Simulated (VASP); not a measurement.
# CaMg3 (Pm-3m) in VASP: notebook, part 2 of 2

VASP 6.6.1. Earlier steps stand in the parts before.

## (4) Single point, r2SCAN

This run uses another cell than the first one, of 27.40 Å³/atom.

File POSCAR:

```
CaMg3
1.0
    4.7854310102      0.0000000000      0.0000000000
    0.0000000000      4.7854310102      0.0000000000
    0.0000000000      0.0000000000      4.7854310102
Ca Mg
1 3
Direct
    0.0000000000      0.0000000000      0.0000000000
    0.5000000000      0.5000000000      0.0000000000
    0.5000000000      0.0000000000      0.5000000000
    0.0000000000      0.5000000000      0.5000000000
```

File INCAR.step1:

```
PREC     = Accurate       # precision mode
ENCUT    = 520            # plane-wave cutoff, eV
ISMEAR   = 1              # smearing method
SIGMA    = 0.1            # smearing width, eV
LREAL    = False          # projectors in reciprocal space
LASPH    = True           # aspherical terms in the spheres
NELM     = 60             # most SCF steps
NBANDS   = 16             # bands
GGA      = PE             # functional
ALGO     = Normal         # electronic algorithm
EDIFF    = 1E-4           # SCF threshold, eV
LWAVE    = True           # write WAVECAR
LCHARG   = False          # write CHGCAR
```

File INCAR.step2:

```
PREC     = Accurate       # precision mode
ENCUT    = 520            # plane-wave cutoff, eV
EDIFF    = 1E-6           # SCF threshold, eV
ISMEAR   = 1              # smearing method
SIGMA    = 0.1            # smearing width, eV
LREAL    = False          # projectors in reciprocal space
LASPH    = True           # aspherical terms in the spheres
NELM     = 60             # most SCF steps
ALGO     = Normal         # electronic algorithm
ISIF     = 2              # what is computed and relaxed
LWAVE    = False          # write WAVECAR
LCHARG   = False          # write CHGCAR
METAGGA  = R2SCAN         # meta-GGA
LMIXTAU  = True         
NBANDS   = 16             # bands
ISTART   = 1
```

File KPOINTS:

```
regular mesh
0
Gamma
  5 5 5
```

Potentials or basis: VASP PAW PBE potentials, release 64 (Ca_sv, Mg).

Command:

```bash
$ cat potpaw_PBE.64/Ca_sv/POTCAR potpaw_PBE.64/Mg/POTCAR > POTCAR
$ cp INCAR.step1 INCAR
$ mpirun -np 1 vasp_std > vasp.out
$ cp INCAR.step2 INCAR
$ mpirun -np 1 vasp_std > vasp.out
```

OUTCAR:

```text
PREC = Accurate
   ENCUT = 520
   EDIFF = 1E-6
   ISMEAR = 1
   LREAL = False
   LASPH = True
   NELM = 60
   ISIF = 2
   METAGGA = R2SCAN
   ISTART = 1

 ion  position               nearest neighbor table
   1  0.000  0.000  0.000-   2 3.38   3 3.38   4 3.38   3 3.38   4 3.38   2 3.38   4 3.38   4 3.38
                             2 3.38   3 3.38   3 3.38   2 3.38
   2  0.500  0.500  0.000-   1 3.38   3 3.38   4 3.38   3 3.38   4 3.38   1 3.38   3 3.38   3 3.38
                             1 3.38   4 3.38   4 3.38   1 3.38
   3  0.500  0.000  0.500-   1 3.38   2 3.38   4 3.38   1 3.38   2 3.38   2 3.38   4 3.38   2 3.38
                             1 3.38   4 3.38   1 3.38   4 3.38
   4  0.000  0.500  0.500-   1 3.38   2 3.38   3 3.38   1 3.38   2 3.38   1 3.38   3 3.38   1 3.38
                             2 3.38   3 3.38   2 3.38   3 3.38

  LATTYP: Found a simple cubic cell.
 ALAT       =     4.7854310102

  Lattice vectors:

 A1 = (   4.7854310102,   0.0000000000,   0.0000000000)
 A2 = (   0.0000000000,   4.7854310102,   0.0000000000)
 A3 = (   0.0000000000,   0.0000000000,   4.7854310102)

Analysis of symmetry for initial positions (statically):
=====================================================================
[... 166 lines left out ...]
 fundamental gap:      0.0693831069
 Fermi energy:         2.3179735692

 k-point     1 :       0.0000    0.0000    0.0000
  band No.  band energies     occupation
      1     -40.7791      2.00000
      2     -20.9268      2.00000
      3     -20.9268      2.00000
      4     -20.9268      2.00000
      5      -3.9804      2.00000
      6       2.0014      2.00007
[... 167 lines left out ...]
      3     -20.9351      2.00000
      4     -20.9351      2.00000
      5      -0.7921      2.00000
      6       0.4030      2.00000
[... 8 lines left out ...]
     15       7.5353      0.00000
     16       7.5353      0.00000

------------------------ aborting loop because EDIFF is reached ----------------------------------------

  FORCE on cell =-STRESS in cart. coord.  units (eV):
  Direction    XX          YY          ZZ          XY          YZ          ZX
  --------------------------------------------------------------------------------------
  -------------------------------------------------------------------------------------
  Total       -0.3188914     -0.3188914     -0.3188914      0.0000000      0.0000000      0.0000000
  in kB       -4.6621932     -4.6621932     -4.6621932      0.0000000      0.0000000      0.0000000
  external PRESSURE =      -4.6621932 kB  Pullay stress =       0.0000000 kB

 VOLUME and BASIS-vectors are now :
 -----------------------------------------------------------------------------
  energy-cutoff  :      520.00
  volume of cell :      109.59
      direct lattice vectors                 reciprocal lattice vectors
     4.785431010  0.000000000  0.000000000     0.208967593  0.000000000  0.000000000
     0.000000000  4.785431010  0.000000000     0.000000000  0.208967593  0.000000000
     0.000000000  0.000000000  4.785431010     0.000000000  0.000000000  0.208967593

 POSITION                                       TOTAL-FORCE (eV/Angst)
 -----------------------------------------------------------------------------------
      0.00000      0.00000      0.00000         0.000000      0.000000      0.000000
      2.39272      2.39272      0.00000         0.000000      0.000000      0.000000
      2.39272      0.00000      2.39272         0.000000      0.000000      0.000000
      0.00000      2.39272      2.39272         0.000000      0.000000      0.000000
 -----------------------------------------------------------------------------------
    total drift:                                0.000000     -0.000000     -0.000000

  FREE ENERGIE OF THE ION-ELECTRON SYSTEM (eV)
  ---------------------------------------------------
  free  energy   TOTEN  =       -19.5251078064 eV

  energy  without entropy=      -19.5216884097  energy(sigma->0) =      -19.52396801
```

OSZICAR.step1:

```text
N       E                     dE             d eps       ncg     rms          rms(c)
DAV:   1     0.789389247303E+02    0.78939E+02   -0.63222E+03   320   0.821E+02
DAV:   2    -0.418379659241E+01   -0.83123E+02   -0.80406E+02   400   0.187E+02
DAV:   3    -0.663814733110E+01   -0.24544E+01   -0.24150E+01   544   0.301E+01
DAV:   4    -0.675552267492E+01   -0.11738E+00   -0.11713E+00   392   0.519E+00
DAV:   5    -0.676125791599E+01   -0.57352E-02   -0.57340E-02   536   0.963E-01    0.285E+00
DAV:   6    -0.659857799768E+01    0.16268E+00   -0.27459E-01   400   0.313E+00    0.185E+00
DAV:   7    -0.658542239327E+01    0.13156E-01   -0.76425E-02   456   0.152E+00    0.863E-01
DAV:   8    -0.658166079706E+01    0.37616E-02   -0.11342E-02   392   0.918E-01    0.435E-02
DAV:   9    -0.658159933041E+01    0.61467E-04   -0.60232E-04   520   0.131E-01
   1 F= -.65815993E+01 E0= -.65806097E+01  d E =-.296879E-02
```

It took 77 s on 1 thread of Intel Xeon 8259CL, shared host; peak memory 0.22 GiB.

What came out:

* Free energy: -19.5251 eV
* Pressure: -0.5 GPa
* Band gap on the k mesh: zero (bands 8 and 9 overlap by 1.13 eV)

Caveat: the PAW data sets were made with another functional, which shifts forces and pressure a little.

## (5) Single point, r2SCAN

This run uses another cell than the first one, of 27.93 Å³/atom.

File POSCAR:

```
CaMg3
1.0
    4.8165061083      0.0000000000      0.0000000000
    0.0000000000      4.8165061083      0.0000000000
    0.0000000000      0.0000000000      4.8165061083
Ca Mg
1 3
Direct
    0.0000000000      0.0000000000      0.0000000000
    0.5000000000      0.5000000000      0.0000000000
    0.5000000000      0.0000000000      0.5000000000
    0.0000000000      0.5000000000      0.5000000000
```

File INCAR.step1:

```
SYSTEM = CaMg3
PREC = Accurate
ENCUT = 520
ISMEAR = 1
SIGMA = 0.1
LREAL = .False.
LASPH = .True.
NELM = 100
NBANDS = 16
GGA = PE
ALGO = Normal
EDIFF = 1E-4
LWAVE = .True.
LCHARG = .False.
```

File INCAR.step2:

```
SYSTEM = CaMg3
PREC = Accurate
ENCUT = 520
EDIFF = 1E-7
ISMEAR = 1
SIGMA = 0.1
LREAL = .False.
LASPH = .True.
NELM = 100
ALGO = Normal
ISIF = 2
LWAVE = .False.
LCHARG = .False.
METAGGA = R2SCAN
LMIXTAU = .True.
NBANDS = 16
ISTART = 1
```

File KPOINTS:

```
regular mesh
0
Gamma
  5 5 5
  0 0 0
```

Command:

```bash
$ cat potpaw_PBE.64/Ca_sv/POTCAR potpaw_PBE.64/Mg/POTCAR > POTCAR
$ cp INCAR.step1 INCAR
$ mpirun -np 1 vasp_std > vasp.out
$ cp INCAR.step2 INCAR
$ mpirun -np 1 vasp_std > vasp.out
```

Run time: 86 s. Hardware: 1 thread of Intel Xeon 8259CL, shared host; peak memory 0.22 GiB.

Results (log left out):

- Free energy: -19.5154 eV
- Pressure: -1.0 GPa
- Band gap on the k mesh: zero (bands 8 and 9 overlap by 1.13 eV)

Levels at points of the mesh, in eV from the Fermi level:
```csv
k point,band 3,band 4,band 5,band 6,band 7,band 8,band 9,band 10,band 11,band 12
"(0.00, 0.00, 0.00)",-23.30,-23.30,-6.24,-0.31,-0.31,0.22,0.22,0.22,2.24,2.88
```

Caveat: the PAW data sets were made with another functional, which shifts forces and pressure a little.

## (6) Single point, r2SCAN

This run uses another cell than the first one, of 28.47 Å³/atom.

File POSCAR:

```
CaMg3
1.0
    4.8471853183      0.0000000000      0.0000000000
    0.0000000000      4.8471853183      0.0000000000
    0.0000000000      0.0000000000      4.8471853183
Ca Mg
1 3
Direct
    0.0000000000      0.0000000000      0.0000000000
    0.5000000000      0.5000000000      0.0000000000
    0.5000000000      0.0000000000      0.5000000000
    0.0000000000      0.5000000000      0.5000000000
```

File INCAR.step1:

```
SYSTEM = CaMg3
PREC = Accurate
ENCUT = 520
ISMEAR = 1
SIGMA = 0.1
LREAL = .FALSE.
LASPH = .TRUE.
NELM = 60
NBANDS = 16
GGA = PE
ALGO = Normal
EDIFF = 1E-4
LWAVE = .TRUE.
LCHARG = .FALSE.
```

File INCAR.step2:

```
SYSTEM = CaMg3
PREC = Accurate
ENCUT = 520
EDIFF = 1E-6
ISMEAR = 1
SIGMA = 0.1
LREAL = .FALSE.
LASPH = .TRUE.
NELM = 60
ALGO = Normal
ISIF = 2
LWAVE = .FALSE.
LCHARG = .FALSE.
METAGGA = R2SCAN
LMIXTAU = .TRUE.
NBANDS = 16
ISTART = 1
```

File KPOINTS:

```
regular mesh
0
G
  5 5 5
  0 0 0
```

Potentials or basis: VASP PAW PBE potentials, release 64 (Ca_sv, Mg).

Command:

```bash
$ cat potpaw_PBE.64/Ca_sv/POTCAR potpaw_PBE.64/Mg/POTCAR > POTCAR
$ cp INCAR.step1 INCAR
$ mpirun -np 1 vasp_std > vasp.out
$ cp INCAR.step2 INCAR
$ mpirun -np 1 vasp_std > vasp.out
```

OUTCAR:

```text
SYSTEM = CaMg3
   PREC = Accurate
   ENCUT = 520
   EDIFF = 1E-6
   ISMEAR = 1
   LREAL = .FALSE.
   LASPH = .TRUE.
   NELM = 60
   ISIF = 2
   METAGGA = R2SCAN
   ISTART = 1

 ion  position               nearest neighbor table
   1  0.000  0.000  0.000-
   2  0.500  0.500  0.000-   3 3.43   4 3.43   3 3.43   4 3.43   3 3.43   3 3.43   4 3.43   4 3.43

   3  0.500  0.000  0.500-   2 3.43   4 3.43   2 3.43   2 3.43   4 3.43   2 3.43   4 3.43   4 3.43
[... 373 lines left out ...]

  FORCE on cell =-STRESS in cart. coord.  units (eV):
  Direction    XX          YY          ZZ          XY          YZ          ZX
  --------------------------------------------------------------------------------------
  -------------------------------------------------------------------------------------
  Total       -1.0753882     -1.0753882     -1.0753882      0.0000000     -0.0000000      0.0000000
  in kB      -15.1288873    -15.1288873    -15.1288873      0.0000000     -0.0000000      0.0000000
  external PRESSURE =     -15.1288873 kB  Pullay stress =       0.0000000 kB

 VOLUME and BASIS-vectors are now :
 -----------------------------------------------------------------------------
  energy-cutoff  :      520.00
  volume of cell :      113.89
      direct lattice vectors                 reciprocal lattice vectors
     4.847185318  0.000000000  0.000000000     0.206305296  0.000000000  0.000000000
     0.000000000  4.847185318  0.000000000     0.000000000  0.206305296  0.000000000
     0.000000000  0.000000000  4.847185318     0.000000000  0.000000000  0.206305296

 POSITION                                       TOTAL-FORCE (eV/Angst)
 -----------------------------------------------------------------------------------
      0.00000      0.00000      0.00000         0.000000      0.000000      0.000000
      2.42359      2.42359      0.00000         0.000000      0.000000      0.000000
      2.42359      0.00000      2.42359         0.000000      0.000000      0.000000
      0.00000      2.42359      2.42359         0.000000      0.000000      0.000000
 -----------------------------------------------------------------------------------
    total drift:                                0.000000     -0.000000     -0.000000

  FREE ENERGIE OF THE ION-ELECTRON SYSTEM (eV)
  ---------------------------------------------------
  free  energy   TOTEN  =       -19.4986934142 eV

  energy  without entropy=      -19.4957783696  energy(sigma->0) =      -19.49772173
```

OSZICAR.step1:

```text
N       E                     dE             d eps       ncg     rms          rms(c)
DAV:   1     0.799137496004E+02    0.79914E+02   -0.62805E+03   320   0.818E+02
DAV:   2    -0.390315057425E+01   -0.83817E+02   -0.81638E+02   392   0.190E+02
DAV:   3    -0.666128207248E+01   -0.27581E+01   -0.27269E+01   568   0.313E+01
DAV:   4    -0.672543699492E+01   -0.64155E-01   -0.64101E-01   368   0.400E+00
DAV:   5    -0.672647858870E+01   -0.10416E-02   -0.10415E-02   544   0.516E-01    0.285E+00
DAV:   6    -0.657719250474E+01    0.14929E+00   -0.25845E-01   416   0.298E+00    0.186E+00
DAV:   7    -0.656520618423E+01    0.11986E-01   -0.73623E-02   456   0.149E+00    0.854E-01
DAV:   8    -0.656170261520E+01    0.35036E-02   -0.11234E-02   400   0.900E-01    0.446E-02
DAV:   9    -0.656162377877E+01    0.78836E-04   -0.68167E-04   520   0.138E-01
   1 F= -.65616238E+01 E0= -.65608221E+01  d E =-.240506E-02
```

Wall time 1.8 min (1 thread of Intel Xeon 8259CL, shared host); peak memory 0.23 GiB.

What came out:

- Free energy: -19.4987 eV
- Pressure: -1.5 GPa
- Band gap on the k mesh: zero (bands 8 and 9 overlap by 1.13 eV)

Caveat: the PAW data sets were made with another functional, which shifts forces and pressure a little.

## (7) The runs side by side

```tsv
cell	gap on the mesh (eV)	pressure (GPa)
a = 4.722 Å, 4 atoms	none	0.8
a = 4.754 Å, 4 atoms	none	0.1
a = 4.785 Å, 4 atoms	none	-0.5
a = 4.817 Å, 4 atoms	none	-1.0
a = 4.847 Å, 4 atoms	none	-1.5
```

Alike in all rows: task single point; level r2SCAN; potentials or basis VASP PAW PBE potentials, release 64 (Ca_sv, Mg); no spin polarisation; k mesh 5 × 5 × 5; cutoff (eV) 520; smearing methfessel-paxton 0.1 eV.

Caveats: the PAW data sets were made with another functional, which shifts forces and pressure a little.

Absolute energies hang on the potentials; compare differences alone.
